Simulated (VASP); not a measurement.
# Si (I4/mmm) in VASP: settings compared

The runs below take Si through single point, with PBE0, LDA.

Program: VASP 6.6.1. These are calculated values, not measurements. Logs are shortened: lines on timing, memory, paths and dates and some standing lists are left out, and cuts for length are marked.

**1. The cell of the first run**

The structure is tetragonal, space group I4/mmm (No. 139). The conventional cell has a = 3.232 Å, b = 3.232 Å, c = 2.623 Å, α = 90.00°, β = 90.00°, γ = 90.00°. Si (site symmetry 4/mmm) has 14 Si at 2.62 to 3.23 Å within 3.5 Å.

**2. Single point, PBE0**

POSCAR reads:

```
Si
1.0
   -1.6159957088      1.6159957088      1.3114683088
    1.6159957088     -1.6159957088      1.3114683088
    1.6159957088      1.6159957088     -1.3114683088
Si
1
Direct
    0.0000000000      0.0000000000      0.0000000000
```

INCAR.step1 reads:

```
SYSTEM = Si
PREC = Accurate
ENCUT = 520
EDIFF = 1E-5
ISMEAR = -1
SIGMA = 0.05
LREAL = .FALSE.
LASPH = .TRUE.
NELM = 100
ALGO = Normal
ISIF = 2
LWAVE = .TRUE.
LCHARG = .FALSE.
NBANDS = 8
GGA = PE
```

INCAR.step2 reads:

```
SYSTEM = Si
PREC = Accurate
ENCUT = 520
EDIFF = 1E-7
ISMEAR = -1
SIGMA = 0.05
LREAL = .FALSE.
LASPH = .TRUE.
NELM = 100
ALGO = Normal
ISIF = 2
LWAVE = .FALSE.
LCHARG = .FALSE.
GGA = PE
LHFCALC = .TRUE.
AEXX = 0.25
PRECFOCK = Normal
NBANDS = 8
ISTART = 1
```

KPOINTS reads:

```
Automatic mesh
0
G
  6 6 6
  0 0 0
```

Potentials or basis: VASP PAW PBE potentials, release 64 (Si).

Launch:

```bash
> cat potpaw_PBE.64/Si/POTCAR > POTCAR
> cp INCAR.step1 INCAR
> mpirun -np 1 vasp_std > vasp.out
> cp INCAR.step2 INCAR
> mpirun -np 1 vasp_std > vasp.out
```

OUTCAR:

```text
SYSTEM = Si
   PREC = Accurate
   ENCUT = 520
   EDIFF = 1E-7
   ISMEAR = -1
   LREAL = .FALSE.
   LASPH = .TRUE.
   NELM = 100
   ISIF = 2
   GGA = PE
   LHFCALC = .TRUE.
   AEXX = 0.25
   PRECFOCK = Normal
   ISTART = 1

 ion  position               nearest neighbor table
   1  0.000  0.000  0.000-

  LATTYP: Found a body centered tetragonal cell.
 ALAT       =     3.2319914176
 C/A-ratio  =     0.8115543263

  Lattice vectors:

 A1 = (  -1.6159957088,   1.6159957088,   1.3114683088)
 A2 = (   1.6159957088,  -1.6159957088,   1.3114683088)
 A3 = (   1.6159957088,   1.6159957088,  -1.3114683088)

Analysis of symmetry for initial positions (statically):
=====================================================================
 Subroutine PRICEL returns:
 Original cell was already a primitive cell.

 Routine SETGRP: Setting up the symmetry group for a
 body centered tetragonal supercell.

 Subroutine GETGRP returns: Found 16 space group operations
 (whereof 16 operations were pure point group operations)
 out of a pool of 16 trial point group operations.

The static configuration has the point symmetry D_4h.

Analysis of symmetry for dynamics (positions and initial velocities):
=====================================================================
 Subroutine PRICEL returns:
 Original cell was already a primitive cell.

 Routine SETGRP: Setting up the symmetry group for a
 body centered tetragonal supercell.

 Subroutine GETGRP returns: Found 16 space group operations
 (whereof 16 operations were pure point group operations)
 out of a pool of 16 trial point group operations.

The dynamic configuration has the point symmetry D_4h.

 Subroutine INISYM returns: Found 16 space group operations
 (whereof 16 operations are pure point group operations),
 and found     1 'primitive' translations

----------------------------------------------------------------------------------------

                                     Primitive cell

  volume of cell :      13.6993

  direct lattice vectors                    reciprocal lattice vectors
    -1.615995709  1.615995709  1.311468309     0.000000000  0.309406762  0.381252064
     1.615995709 -1.615995709  1.311468309     0.309406762  0.000000000  0.381252064
     1.615995709  1.615995709 -1.311468309     0.309406762  0.309406762  0.000000000

  length of vectors
     2.634925689  2.634925689  2.634925689     0.491004767  0.491004767  0.437567239

  position of ions in fractional coordinates (direct lattice)
     0.000000000  0.000000000  0.000000000

  ion indices of the primitive-cell ions
   primitive index   ion index
                 1           1

----------------------------------------------------------------------------------------

 KPOINTS: Automatic mesh

Automatic generation of k-mesh.
 Grid dimensions read from file:
 generate k-points for:    6    6    6

 Generating k-lattice:

  Cartesian coordinates                     Fractional coordinates (reciprocal lattice)
     0.000000000  0.051567794  0.063542011     0.166666667 -0.000000000  0.000000000
     0.051567794  0.000000000  0.063542011    -0.000000000  0.166666667  0.000000000
     0.051567794  0.051567794  0.000000000     0.000000000  0.000000000  0.166666667

  Length of vectors
     0.081834128  0.081834128  0.072927873

  Shift w.r.t. Gamma in fractional coordinates (k-lattice)
     0.000000000  0.000000000  0.000000000

 Subroutine IBZKPT returns following result:
 ===========================================

 Found     30 irreducible k-points:

 Following reciprocal coordinates:
            Coordinates               Weight
  0.000000  0.000000  0.000000      1.000000
  0.166667  0.000000 -0.000000      8.000000
  0.333333  0.000000  0.000000      8.000000
  0.500000  0.000000 -0.000000      4.000000
  0.166667  0.166667 -0.000000      8.000000
  0.333333  0.166667 -0.000000     16.000000
[... 16 lines left out ...]
 -0.333333 -0.333333  0.166667      8.000000
 -0.166667 -0.333333  0.166667      8.000000
 [... further k-points ...]
   k-points           NKPTS =     30   k-points in BZ     NKDIM =    216   number of bands    NBANDS=      8
   number of dos      NEDOS =    301   number of ions     NIONS =      1
   total plane-waves  NPLWV =   8000
   dimension x,y,z NGX =    20 NGY =   20 NGZ =   20
   dimension x,y,z NGXF=    40 NGYF=   40 NGZF=   40
   ions per type =               1
   NGX,Y,Z   is equivalent  to a cutoff of  12.62, 12.62, 12.62 a.u.
   NGXF,Y,Z  is equivalent  to a cutoff of  25.24, 25.24, 25.24 a.u.
 SYSTEM =  Si
   PREC   = accura    normal or accurate (medium, high low for compatibility)
   ISTART =      1    job   : 0-new  1-cont  2-samecut
   ICHARG =      0    charge: 1-file 2-atom 10-const
   ISPIN  =      1    spin polarized calculation?
   LNONCOLLINEAR =      F non collinear calculations
   LSORBIT =      F    spin-orbit coupling
   LASPH  =      T    aspherical Exc in radial PAW
   ENCUT  =  520.0 eV  38.22 Ry    6.18 a.u.   4.90  4.90  4.90*2*pi/ulx,y,z
   NELM   =    100;   NELMIN=  2; NELMDL=  0     # of ELM steps
   EDIFF  = 0.1E-06   stopping-criterion for ELM
   LREAL  =      F    real-space projection
   EDIFFG = 0.1E-05   stopping-criterion for IOM
   NSW    =      0    number of steps for IOM
   IBRION =     -1    ionic relax: 0-MD 1-quasi-New 2-CG
   NFREE  =      0    steps in history (QN), initial steepest desc. (CG)
   ISIF   =      2    stress and relaxation
   ISYM   =      3    0-nonsym 1-usesym 2-fastsym
   POTIM  = 0.5000    time-step for ionic-motion
   TEBEG  =    0.0;   TEEND  =   0.0 temperature during run
   PSTRESS=    0.0 pullay stress
   NELECT =       4.0000    total number of electrons
   NUPDOWN=      -1.0000    fix difference up-down
   EMIN   =  10.00;   EMAX   =-10.00  energy-range for DOS
   EFERMI =   0.00;   METHOD = LEGACY
   ISMEAR =    -1;   SIGMA  =   0.05  broadening in eV -4-tet -1-fermi 0-gaus
   EFERMI_NEDOS =   21; number of points for ismear=-14 and -15
   IALGO  =     38    algorithm
   IMIX   =      1    mixing-type and parameters
     AMIX     =   0.40;   BMIX     =  1.00
     AMIX_MAG =   1.60;   BMIX_MAG =  1.00
  volume/ion in A,a.u.               =      13.70        92.45
  Fermi-wavevector in a.u.,A,eV,Ry     =   1.086081  2.052395 16.049042  1.179571
  Thomas-Fermi vector in A             =   2.222209
   LORBIT       =      0    0 simple, 1 ext, 2 COOP (PROOUT), +10 PAW based schemes
   GGA     = PE    functional components
   LHFCALC =     T    Hartree Fock is set to
   PRECFOCK=normal    Normal, Fast or Accurate (Low or Medium for compatibility)
   ENCUT4O =  -1.0   cutoff for four orbital integrals eV
   NKREDX  =     1    reduce k-point grid by
   NKREDY  =     1    reduce k-point grid by
   NKREDZ  =     1    reduce k-point grid by
   AEXX    =    0.2500 exact exchange contribution
   HFSCREEN=    0.0000 screening length (either q_TF or 0.3 A-1)
   HFSCREENC=   0.0000 screening length for correlation (either q_TF or 0.3 A-1)
   ENCUTFOCK=  -1.0 apply spherical cutoff to Coloumb kernel
   IVDW    =     0    specifies the selected vdW correction
   LEPSILON=     F    determine dielectric tensor
   LRPA    =     F    only Hartree local field effects (RPA)
 non-spin polarized calculation
  energy-cutoff  :      520.00
  volume of cell :       13.70
 maximum number of plane-waves:       381
  NGX = 16; NGY = 16; NGZ = 16

 number of electron       4.0000000 magnetization

 Free energy of the ion-electron system (eV)
  ---------------------------------------------------
  ext. energy  EPLUGINS =         0.00000000
  ---------------------------------------------------
  free energy    TOTEN  =        -6.04708487 eV

  energy without entropy =       -6.04705132  energy(sigma->0) =       -6.04706810

 E-fermi :  10.9173     XC(G=0):  -8.9695

 val. band max:       10.5031365142   @ k =   0.5000   0.1667   0.0000
 cond. band min:      11.2966645204   @ k =   0.3333   0.0000   0.0000
 fundamental gap:      0.7935280062
 Fermi energy:        10.9172800533

 k-point     1 :       0.0000    0.0000    0.0000
  band No.  band energies     occupation
      1      -6.4462      2.00000
      2      21.8260      0.00000
      3      22.6984      0.00000
      4      22.6984      0.00000
      5      25.4503      0.00000
      6      26.8703      0.00000
      7      27.9201      0.00000
      8      27.9201      0.00000

 k-point     2 :       0.1667    0.0000   -0.0000
  band No.  band energies     occupation
      1      -5.3718      2.00000
      2      18.7813      0.00000
      3      19.8685      0.00000
      4      20.7853      0.00000
      5      23.4973      0.00000
      6      25.9561      0.00000
      7      28.0946      0.00000
      8      29.7195      0.00000

 k-point     3 :       0.3333    0.0000    0.0000
  band No.  band energies     occupation
      1      -2.1587      2.00000
      2      11.2967      0.00101
      3      16.9959      0.00000
      4      19.1254      0.00000
      5      19.8386      0.00000
      6      22.9061      0.00000
      7      30.4384      0.00000
      8      34.6278      0.00000

 k-point     4 :       0.5000    0.0000   -0.0000
  band No.  band energies     occupation
      1       2.9334      2.00000
      2       3.4940      2.00000
      3      16.7566      0.00000
      4      18.1530      0.00000
      5      18.6940      0.00000
      6      21.5781      0.00000
      7      31.6381      0.00000
      8      34.2377      0.00000

 k-point     5 :       0.1667    0.1667   -0.0000
  band No.  band energies     occupation
      1      -3.0034      2.00000
      2      14.7493      0.00000
      3      15.7703      0.00000
      4      17.2945      0.00000
      5      23.5553      0.00000
      6      25.2700      0.00000
      7      27.1380      0.00000
      8      28.6241      0.00000
[... 177 lines left out ...]
 k-point    22 :      -0.1667    0.5000    0.1667
  band No.  band energies     occupation
      1       2.8570      2.00000
      2       5.6821      2.00000
      3      12.3587      0.00000
      4      15.1410      0.00000
      5      22.9180      0.00000
      6      24.1862      0.00000
      7      27.5718      0.00000
      8      33.8852      0.00000

 k-point    23 :      -0.3333   -0.3333    0.1667
  band No.  band energies     occupation
      1       4.7028      2.00000
      2       6.7351      2.00000
      3       7.5660      2.00000
      4      16.9710      0.00000
      5      19.0585      0.00000
      6      24.7253      0.00000
      7      32.1555      0.00000
      8      32.3625      0.00000

 k-point    24 :      -0.1667   -0.3333    0.1667
  band No.  band energies     occupation
      1      -0.1925      2.00000
      2       9.8453      2.00000
      3      14.2099      0.00000
      4      16.7101      0.00000
      5      20.8306      0.00000
      6      23.5952      0.00000
      7      26.4530      0.00000
      8      32.2450      0.00000

 [... further k-points ...]

------------------------ aborting loop because EDIFF is reached ----------------------------------------

  FORCE on cell =-STRESS in cart. coord.  units (eV):
  Direction    XX          YY          ZZ          XY          YZ          ZX
  --------------------------------------------------------------------------------------
  -------------------------------------------------------------------------------------
  Total        0.4366282      0.4366282     -0.4719200      0.0000000      0.0000000      0.0000000
  in kB       51.0650926     51.0650926    -55.1925873      0.0000000      0.0000000      0.0000000
  external PRESSURE =      15.6458660 kB  Pullay stress =       0.0000000 kB

 VOLUME and BASIS-vectors are now :
 -----------------------------------------------------------------------------
  energy-cutoff  :      520.00
  volume of cell :       13.70
      direct lattice vectors                 reciprocal lattice vectors
    -1.615995709  1.615995709  1.311468309     0.000000000  0.309406762  0.381252064
     1.615995709 -1.615995709  1.311468309     0.309406762  0.000000000  0.381252064
     1.615995709  1.615995709 -1.311468309     0.309406762  0.309406762  0.000000000

 POSITION                                       TOTAL-FORCE (eV/Angst)
 -----------------------------------------------------------------------------------
      0.00000      0.00000      0.00000         0.000000      0.000000     -0.000000
 -----------------------------------------------------------------------------------
    total drift:                               -0.000000     -0.000000     -0.000000

  FREE ENERGIE OF THE ION-ELECTRON SYSTEM (eV)
  ---------------------------------------------------
  free  energy   TOTEN  =        -6.0470848739 eV

  energy  without entropy=       -6.0470513173  energy(sigma->0) =       -6.04706810
```

It took 4.1 min on 1 thread of Intel Xeon 8259CL, shared host; peak memory 0.13 GiB.

What came out:

* Free energy: -6.0471 eV
* Pressure: 1.6 GPa
* Band gap on the k mesh: zero (band 2 reaches 21.83 eV, above the bottom of band 3 at 7.43 eV)

Caveat: the k points lie up to 0.51 Å⁻¹ apart; the PAW data sets were made with another functional, which shifts forces and pressure a little.

(Part 1 of 2 ends here.)
